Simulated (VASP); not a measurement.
# Cs2P3 (Fmmm) in VASP: single point with r2SCAN

Aim: the single point of Cs2P3 with r2SCAN.

All numbers are computed with VASP 6.6.1; they aren't measurements. Logs are shortened: lines on timing, memory, paths and dates and some standing lists are left out, and cuts for length are marked.

**1. The cell of the first run**

It takes space group Fmmm (No. 69, orthorhombic). The conventional cell has a = 9.516 Å, b = 10.074 Å, c = 15.146 Å, α = 90.00°, β = 90.00°, γ = 90.00°. Cs (site symmetry 222) has 8 P at 3.74 to 3.83 Å and 8 Cs at 4.49 to 5.04 Å within 5.1 Å. Within 4.9 Å of Cs (site symmetry m2m) lie 10 P at 3.59 to 3.77 Å and 7 Cs at 4.32 to 4.81 Å. P (site symmetry m) has 2 P at 2.15 to 2.16 Å within 2.8 Å. Within 2.9 Å of P (site symmetry mm2) lie 2 P at 2.16 Å.

**2. Single point, r2SCAN**

Contents of POSCAR:

```
Cs2P3
1.0
    0.0000000000      5.0368223897      7.5732177256
    4.7579766039      0.0000000000      7.5732177256
    4.7579766039      5.0368223897      0.0000000000
Cs P
4 6
Direct
    0.2500000000      0.2500000000      0.2500000000
    0.7500000000      0.7500000000      0.7500000000
    0.7144525046      0.2855474954      0.7144525046
    0.2855474954      0.7144525046      0.2855474954
    0.2665094346      0.8755803526      0.7334905654
    0.1244196474      0.7334905654      0.8755803526
    0.7334905654      0.1244196474      0.2665094346
    0.8755803526      0.2665094346      0.1244196474
    0.1428977042      0.1428977042      0.8571022958
    0.8571022958      0.8571022958      0.1428977042
```

Contents of INCAR.step1:

```
SYSTEM = Cs2P3
PREC = Accurate ; ENCUT = 520
ISMEAR = -1 ; SIGMA = 0.02
LREAL = .False. ; LASPH = .True.
NELM = 100 ; NBANDS = 44
GGA = PE ; ALGO = Normal
EDIFF = 1E-4 ; LWAVE = .True.
LCHARG = .False.
```

Contents of INCAR.step2:

```
SYSTEM = Cs2P3
PREC = Accurate ; ENCUT = 520
EDIFF = 1E-6 ; ISMEAR = -1
SIGMA = 0.02 ; LREAL = .False.
LASPH = .True. ; NELM = 100
ALGO = Normal ; ISIF = 2
LWAVE = .False. ; LCHARG = .False.
METAGGA = R2SCAN ; LMIXTAU = .True.
NBANDS = 44 ; ISTART = 1
```

Contents of KPOINTS:

```
Automatic mesh
0
Gamma
  4 4 4
  0 0 0
```

Potentials or basis: VASP PAW PBE potentials, release 64 (Cs_sv, P).

Launch:

```
cat potpaw_PBE.64/Cs_sv/POTCAR potpaw_PBE.64/P/POTCAR > POTCAR
cp INCAR.step1 INCAR
mpirun -np 1 vasp_std > vasp.out
cp INCAR.step2 INCAR
mpirun -np 1 vasp_std > vasp.out
```

OUTCAR:

```text
SYSTEM = Cs2P3
   PREC = Accurate
   ENCUT = 520
   EDIFF = 1E-6
   ISMEAR = -1
   LREAL = .False.
   LASPH = .True.
   NELM = 100
   ISIF = 2
   METAGGA = R2SCAN
   ISTART = 1

 ion  position               nearest neighbor table
   1  0.250  0.250  0.250-
   2  0.750  0.750  0.750-
   3  0.714  0.286  0.714-
   4  0.286  0.714  0.286-
   5  0.267  0.876  0.733-   6 2.15   9 2.16
   6  0.124  0.733  0.876-   5 2.15  10 2.16
   7  0.733  0.124  0.267-   8 2.15  10 2.16
   8  0.876  0.267  0.124-   7 2.15   9 2.16
   9  0.143  0.143  0.857-   5 2.16   8 2.16
  10  0.857  0.857  0.143-   6 2.16   7 2.16

  LATTYP: Found a face centered orthorhombic cell.
 ALAT       =     9.5159532078
 B/A-ratio  =     1.0586059598
 C/A-ratio  =     1.5916887274

  Lattice vectors:

 A1 = (   0.0000000000,   5.0368223897,   7.5732177256)
 A2 = (   4.7579766039,   0.0000000000,   7.5732177256)
 A3 = (   4.7579766039,   5.0368223897,   0.0000000000)

Analysis of symmetry for initial positions (statically):
=====================================================================
 Subroutine PRICEL returns:
 Original cell was already a primitive cell.

 Routine SETGRP: Setting up the symmetry group for a
 face centered orthorhombic supercell.

 Subroutine GETGRP returns: Found  8 space group operations
 (whereof  8 operations were pure point group operations)
 out of a pool of  8 trial point group operations.

The static configuration has the point symmetry D_2h.

Analysis of symmetry for dynamics (positions and initial velocities):
=====================================================================
 Subroutine PRICEL returns:
 Original cell was already a primitive cell.

 Routine SETGRP: Setting up the symmetry group for a
 face centered orthorhombic supercell.

 Subroutine GETGRP returns: Found  8 space group operations
 (whereof  8 operations were pure point group operations)
 out of a pool of  8 trial point group operations.

The dynamic configuration has the point symmetry D_2h.

 Subroutine INISYM returns: Found  8 space group operations
 (whereof  8 operations are pure point group operations),
 and found     1 'primitive' translations

----------------------------------------------------------------------------------------

                                     Primitive cell

  volume of cell :     362.9856

  direct lattice vectors                    reciprocal lattice vectors
     0.000000000  5.036822390  7.573217726    -0.105086687  0.099268936  0.066022135
     4.757976604  0.000000000  7.573217726     0.105086687 -0.099268936  0.066022135
     4.757976604  5.036822390  0.000000000     0.105086687  0.099268936 -0.066022135

  length of vectors
     9.095229876  8.943822901  6.928774866     0.158922798  0.158922798  0.158922798

  position of ions in fractional coordinates (direct lattice)
     0.250000000  0.250000000  0.250000000
     0.750000000  0.750000000  0.750000000
     0.714452505  0.285547495  0.714452505
     0.285547495  0.714452505  0.285547495
     0.266509435  0.875580353  0.733490565
     0.124419647  0.733490565  0.875580353
     0.733490565  0.124419647  0.266509435
     0.875580353  0.266509435  0.124419647
     0.142897704  0.142897704  0.857102296
     0.857102296  0.857102296  0.142897704

  ion indices of the primitive-cell ions
   primitive index   ion index
                 1           1
                 2           2
                 3           3
                 4           4
                 5           5
                 6           6
                 7           7
                 8           8
                 9           9
                10          10

----------------------------------------------------------------------------------------

 KPOINTS: Automatic mesh

Automatic generation of k-mesh.
 Grid dimensions read from file:
 generate k-points for:    4    4    4

 Generating k-lattice:

  Cartesian coordinates                     Fractional coordinates (reciprocal lattice)
    -0.026271672  0.024817234  0.016505534     0.250000000  0.000000000  0.000000000
     0.026271672 -0.024817234  0.016505534    -0.000000000  0.250000000 -0.000000000
     0.026271672  0.024817234 -0.016505534     0.000000000  0.000000000  0.250000000

  Length of vectors
     0.039730700  0.039730700  0.039730700

  Shift w.r.t. Gamma in fractional coordinates (k-lattice)
     0.000000000  0.000000000  0.000000000

 Subroutine IBZKPT returns following result:
 ===========================================

 Found     18 irreducible k-points:

 Following reciprocal coordinates:
            Coordinates               Weight
  0.000000  0.000000  0.000000      1.000000
  0.250000  0.000000  0.000000      8.000000
  0.500000  0.000000  0.000000      4.000000
  0.250000  0.250000  0.000000      2.000000
  0.500000  0.250000  0.000000      8.000000
 -0.250000  0.250000 -0.000000      4.000000
[... 10 lines left out ...]
 -0.250000  0.250000  0.500000      2.000000
  0.000000  0.500000  0.500000      1.000000
   k-points           NKPTS =     18   k-points in BZ     NKDIM =     18   number of bands    NBANDS=     44
   number of dos      NEDOS =    301   number of ions     NIONS =     10
   total plane-waves  NPLWV = 264600
   dimension x,y,z NGX =    70 NGY =   70 NGZ =   54
   dimension x,y,z NGXF=   140 NGYF=  140 NGZF=  108
   ions per type =               4   6
   NGX,Y,Z   is equivalent  to a cutoff of  12.79, 13.01, 12.96 a.u.
   NGXF,Y,Z  is equivalent  to a cutoff of  25.59, 26.02, 25.91 a.u.
 SYSTEM =  Cs2P3
   PREC   = accura    normal or accurate (medium, high low for compatibility)
   ISTART =      1    job   : 0-new  1-cont  2-samecut
   ICHARG =      0    charge: 1-file 2-atom 10-const
   ISPIN  =      1    spin polarized calculation?
   LNONCOLLINEAR =      F non collinear calculations
   LSORBIT =      F    spin-orbit coupling
   LASPH  =      T    aspherical Exc in radial PAW
   ENCUT  =  520.0 eV  38.22 Ry    6.18 a.u.  16.91 16.63 12.88*2*pi/ulx,y,z
   NELM   =    100;   NELMIN=  2; NELMDL=  0     # of ELM steps
   EDIFF  = 0.1E-05   stopping-criterion for ELM
   LREAL  =      F    real-space projection
   EDIFFG = 0.1E-04   stopping-criterion for IOM
   NSW    =      0    number of steps for IOM
   IBRION =     -1    ionic relax: 0-MD 1-quasi-New 2-CG
   NFREE  =      0    steps in history (QN), initial steepest desc. (CG)
   ISIF   =      2    stress and relaxation
   ISYM   =      2    0-nonsym 1-usesym 2-fastsym
   POTIM  = 0.5000    time-step for ionic-motion
   TEBEG  =    0.0;   TEEND  =   0.0 temperature during run
   PSTRESS=    0.0 pullay stress
   NELECT =      66.0000    total number of electrons
   NUPDOWN=      -1.0000    fix difference up-down
   EMIN   =  10.00;   EMAX   =-10.00  energy-range for DOS
   EFERMI =   0.00;   METHOD = LEGACY
   ISMEAR =    -1;   SIGMA  =   0.02  broadening in eV -4-tet -1-fermi 0-gaus
   EFERMI_NEDOS =   21; number of points for ismear=-14 and -15
   IALGO  =     38    algorithm
   IMIX   =      4    mixing-type and parameters
     AMIX     =   0.40;   BMIX     =  1.00
     AMIX_MAG =   1.60;   BMIX_MAG =  1.00
  volume/ion in A,a.u.               =      36.30       244.95
  Fermi-wavevector in a.u.,A,eV,Ry     =   0.927455  1.752637 11.703370  0.860173
  Thomas-Fermi vector in A             =   2.053527
   LORBIT       =      0    0 simple, 1 ext, 2 COOP (PROOUT), +10 PAW based schemes
   METAGGA = R2SCAN    functional components
   LHFCALC =     F    Hartree Fock is set to
   AEXX    =    0.0000 exact exchange contribution
   IVDW    =     0    specifies the selected vdW correction
   LEPSILON=     F    determine dielectric tensor
   LRPA    =     F    only Hartree local field effects (RPA)
 non-spin polarized calculation
  energy-cutoff  :      520.00
  volume of cell :      362.99
 maximum number of plane-waves:      9798
 NGX is ok and might be reduce to    70
   NGX = 33   NGY = 33   NGZ = 25

 number of electron      66.0000001 magnetization

 Free energy of the ion-electron system (eV)
  ---------------------------------------------------
  ext. energy  EPLUGINS =         0.00000000
  ---------------------------------------------------
  free energy    TOTEN  =      -160.01974452 eV

  energy without entropy =     -160.01974452  energy(sigma->0) =     -160.01974452

 E-fermi :   3.0856     XC(G=0):  -8.2113

 val. band max:        2.6345979088   @ k =   0.5000   0.0000   0.5000
 cond. band min:       3.7049984464   @ k =   0.5000   0.0000   0.5000
 fundamental gap:      1.0704005376
 Fermi energy:         3.0855816374

 k-point     1 :       0.0000    0.0000    0.0000
  band No.  band energies     occupation
      1     -20.6423      2.00000
      2     -20.6170      2.00000
      3     -20.3128      2.00000
      4     -20.2744      2.00000
      5     -11.3455      2.00000
      6     -10.0924      2.00000
[... 36 lines left out ...]
     43       6.4576      0.00000
     44       7.2055      0.00000

 k-point     2 :       0.2500    0.0000    0.0000
  band No.  band energies     occupation
      1     -20.6381      2.00000
      2     -20.6203      2.00000
      3     -20.3092      2.00000
      4     -20.2783      2.00000
      5     -11.3720      2.00000
      6     -10.0812      2.00000
[... 36 lines left out ...]
     43       6.7120      0.00000
     44       6.9014      0.00000

 k-point     3 :       0.5000    0.0000    0.0000
  band No.  band energies     occupation
      1     -20.6288      2.00000
      2     -20.6288      2.00000
      3     -20.3044      2.00000
      4     -20.2834      2.00000
      5     -11.3981      2.00000
      6     -10.0701      2.00000
[... 694 lines left out ...]
     43       6.8465      0.00000
     44       6.9023      0.00000

 k-point    18 :       0.0000    0.5000    0.5000
  band No.  band energies     occupation
      1     -20.6313      2.00000
      2     -20.6247      2.00000
      3     -20.3000      2.00000
      4     -20.2880      2.00000
      5     -11.4261      2.00000
      6     -10.0981      2.00000
[... 36 lines left out ...]
     43       6.5132      0.00000
     44       6.8456      0.00000

------------------------ aborting loop because EDIFF is reached ----------------------------------------

  FORCE on cell =-STRESS in cart. coord.  units (eV):
  Direction    XX          YY          ZZ          XY          YZ          ZX
  --------------------------------------------------------------------------------------
  -------------------------------------------------------------------------------------
  Total       -0.5006021      0.2058452     -0.4159534      0.0000000      0.0000000      0.0000000
  in kB       -2.2096009      0.9085774     -1.8359714      0.0000000      0.0000000      0.0000000
  external PRESSURE =      -1.0456650 kB  Pullay stress =       0.0000000 kB

 VOLUME and BASIS-vectors are now :
 -----------------------------------------------------------------------------
  energy-cutoff  :      520.00
  volume of cell :      362.99
      direct lattice vectors                 reciprocal lattice vectors
     0.000000000  5.036822390  7.573217726    -0.105086687  0.099268936  0.066022135
     4.757976604  0.000000000  7.573217726     0.105086687 -0.099268936  0.066022135
     4.757976604  5.036822390  0.000000000     0.105086687  0.099268936 -0.066022135

 POSITION                                       TOTAL-FORCE (eV/Angst)
 -----------------------------------------------------------------------------------
      2.37899      2.51841      3.78661         0.000000      0.000000      0.000000
      7.13696      7.55523     11.35983         0.000000      0.000000     -0.000000
      4.75798      7.19714      7.57322         0.000000     -0.019385      0.000000
      4.75798      2.87650      7.57322         0.000000      0.019385      0.000000
      7.65592      5.03682      8.64929         0.073295      0.000000     -0.041282
      7.65592      5.03682      6.49714         0.073295      0.000000      0.041282
      1.86003      5.03682      6.49714        -0.073295      0.000000      0.041282
      1.86003      5.03682      8.64929        -0.073295      0.000000     -0.041282
      4.75798      5.03682      2.16439         0.000000      0.000000     -0.084641
      4.75798      5.03682     12.98204         0.000000      0.000000      0.084641
 -----------------------------------------------------------------------------------
    total drift:                               -0.000000     -0.000000      0.000000

  FREE ENERGIE OF THE ION-ELECTRON SYSTEM (eV)
  ---------------------------------------------------
  free  energy   TOTEN  =      -160.0197445184 eV

  energy  without entropy=     -160.0197445184  energy(sigma->0) =     -160.01974452
```

Wall time 27 min (1 thread of Intel Xeon Platinum 8559C (Emerald Rapids), shared host); peak memory 0.72 GiB.

What came out:

* Free energy: -160.0197 eV
* Pressure: -0.1 GPa
* Largest force: 0.085 eV/Å
* Band gap on the k mesh: 1.07 eV

Forces in eV/Å, atoms in the order of the input:
```
Cs   0.000  0.000  0.000
Cs   0.000  0.000  0.000
Cs   0.000 -0.019  0.000
Cs   0.000  0.019  0.000
P    0.073  0.000 -0.041
P    0.073  0.000  0.041
P   -0.073  0.000  0.041
P   -0.073  0.000 -0.041
P    0.000  0.000 -0.085
P    0.000  0.000  0.085
```

Caveat: the PAW data sets were made with another functional, which shifts forces and pressure a little; spin-orbit coupling is left out, which moves the levels of the heavy elements. r2SCAN opens gaps a little over a GGA but as a rule still falls short of measured ones.
